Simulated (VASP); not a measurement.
A run of VASP 6.6.1 is set up as follows.

INCAR

```
SYSTEM = AlInSb2
ALGO = Normal
EDIFF = 1E-6
ENCUT = 500
GGA = PS
GGA_COMPAT = .False.
ISIF = 2
ISMEAR = 0
LASPH = .True.
LCHARG = .False.
LREAL = .False.
LWAVE = .False.
NBANDS = 21
NELM = 120
PREC = Accurate
SIGMA = 0.01
```

File KPOINTS:

```
k-points
0
Gamma
  4 4 3
  0 0 0
```

Contents of POSCAR:

```
AlInSb2
1.0
    4.5061700000      0.0000000000      0.0000000000
    0.0000000000      4.5061700000      0.0000000000
    0.0000000000      0.0000000000      6.3488200000
Al In Sb
1 1 2
Direct
    0.0000000000      0.0000000000      0.0000000000
    0.5000000000      0.5000000000      0.5000000000
    0.0000000000      0.5000000000      0.2333700000
    0.5000000000      0.0000000000      0.7666300000
```

Potentials or basis: VASP PAW PBE potentials, release 64 (Al, In_d, Sb).

The run is started by

```console
$ cat potpaw_PBE.64/Al/POTCAR potpaw_PBE.64/In_d/POTCAR potpaw_PBE.64/Sb/POTCAR > POTCAR
$ mpirun -np 1 vasp_std > vasp.out
```

(1) Predict the pressure.

(2) What does it give for the band gap on the k mesh?

Answers

(1) -0.6 GPa.

(2) 0.40 eV.

Caveat: the PAW data sets were made with another functional, which shifts forces and pressure a little; spin-orbit coupling is left out, which moves the levels of the heavy elements; an odd mesh through Γ misses points on the zone boundary, where band edges can lie.

The PBEsol single point behind this (4 atoms in its input) needed 30 s on one MPI rank of Intel Xeon Platinum 8259CL (Skylake/Cascade Lake). The host was shared with other jobs.
